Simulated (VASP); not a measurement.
Input of a VASP 6.6.1 run:

INCAR

```
SYSTEM = TePtSe
ALGO = Normal
EDIFF = 1E-7
ENCUT = 520
GGA = PS
ISIF = 2
ISMEAR = -1
LASPH = .TRUE.
LCHARG = .TRUE.
LELF = .TRUE.
LREAL = .FALSE.
LVHAR = .TRUE.
LWAVE = .FALSE.
NBANDS = 18
NELM = 100
PREC = Accurate
SIGMA = 0.05
```

KPOINTS

```
k-points
0
G
  8 8 5
  0 0 0
```

Contents of POSCAR:

```
TePtSe
1.0
    3.9076674072      0.0000000000      0.0000000000
   -1.9538337036      3.3841392442      0.0000000000
    0.0000000000      0.0000000000      5.3424144800
Pt Te Se
1 1 1
Direct
    0.3214920000      0.6628820000      0.9948040000
    0.0059540000      0.0133960000      0.2537730000
    0.6692160000      0.3291820000      0.7509280000
```

Potentials or basis: VASP PAW PBE potentials, release 64 (Pt, Te, Se).

Command:

```sh
$ cat potpaw_PBE.64/Pt/POTCAR potpaw_PBE.64/Te/POTCAR potpaw_PBE.64/Se/POTCAR > POTCAR
$ mpirun -np 1 vasp_std > vasp.out
```

(1) What does it give for the largest force?

(2) What does it give for the pressure?

Results:

(1) 0.742 eV/Å.

(2) -2.8 GPa.

Caveat: the PAW data sets were made with another functional, which shifts forces and pressure a little.

The PBEsol single point behind this (3 atoms in its input) needed 2.2 min of wall time on one MPI rank of Intel Xeon Platinum 8488C (Sapphire Rapids). The host was shared with other jobs.
